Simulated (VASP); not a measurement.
Wanted: the native input for a VASP 6.6.1 run.

* Task: single point
* Functional: PBE
* Potentials or basis: VASP PAW PBE potentials, release 64 (Zr_sv, Os)
* Cutoff: 520 eV
* k mesh: 2 × 2 × 2
* Occupations: methfessel-paxton, width 0.15 eV
* Spin: no spin polarisation
* Dipole correction: no
* Further INCAR settings: LREAL = Auto; ALGO = Fast; EDIFF = 1e-06; NBANDS = 87

The structure of Zr7Os8 (a cell with a defect) lies in POSCAR:

```
Zr7Os8
1.0
    6.6000400000      0.0000000000      0.0000000000
    0.0000000000      6.6000400000      0.0000000000
    0.0000000000      0.0000000000      6.6000400000
Zr Os
7 8
Direct
    0.2531458900      0.2502239380      0.2501901504
    0.0862326592      0.2502313622      0.7501860595
    0.2683212526      0.7502272713      0.2501857564
    0.2531487688      0.7502233320      0.7501872716
    0.7476962261      0.2502189381      0.2501927261
    0.7363440222      0.7502206047      0.2501918170
    0.7476989533      0.7502172714      0.7501928776
   -0.0043042163     -0.0210847207      0.0214948697
   -0.0043034588     -0.0210886601      0.4788849765
   -0.0043031557      0.5215286574      0.0215021424
   -0.0043027012      0.5215307786      0.4788792189
    0.4995293968      0.0079349519     -0.0075258635
    0.4995304574      0.0079340428      0.5079069218
    0.4995324271      0.4925033788     -0.0075222271
    0.4995330331      0.4925050454      0.5079055581
```

The input as run:

INCAR

```
PREC = Accurate
ENCUT = 520
EDIFF = 1E-6
ISMEAR = 1
SIGMA = 0.15
LREAL = Auto
LASPH = True
NELM = 100
ALGO = Fast
ISIF = 2
LWAVE = False
LCHARG = False
GGA = PE
NBANDS = 87
```

KPOINTS

```
regular mesh
0
Gamma
  2 2 2
```

Potentials or basis: VASP PAW PBE potentials, release 64 (Zr_sv, Os).

Command:

```sh
$ cat potpaw_PBE.64/Zr_sv/POTCAR potpaw_PBE.64/Os/POTCAR > POTCAR
$ mpirun -np 1 vasp_std > vasp.out
```

It gave:

| Item | Value |
| --- | --- |
| Pressure | -5.8 GPa |
| Largest force | 2.053 eV/Å |
| Band gap on the k mesh | none (metal or under the smearing width) |

Caveat: the k mesh is coarse (spacing up to 0.48 Å⁻¹), so the values aren't converged.

It took 5.6 min on 1 thread of Intel(R) Xeon(R) 6975P-C (Granite Rapids) (shared host), peak memory 0.41 GiB.
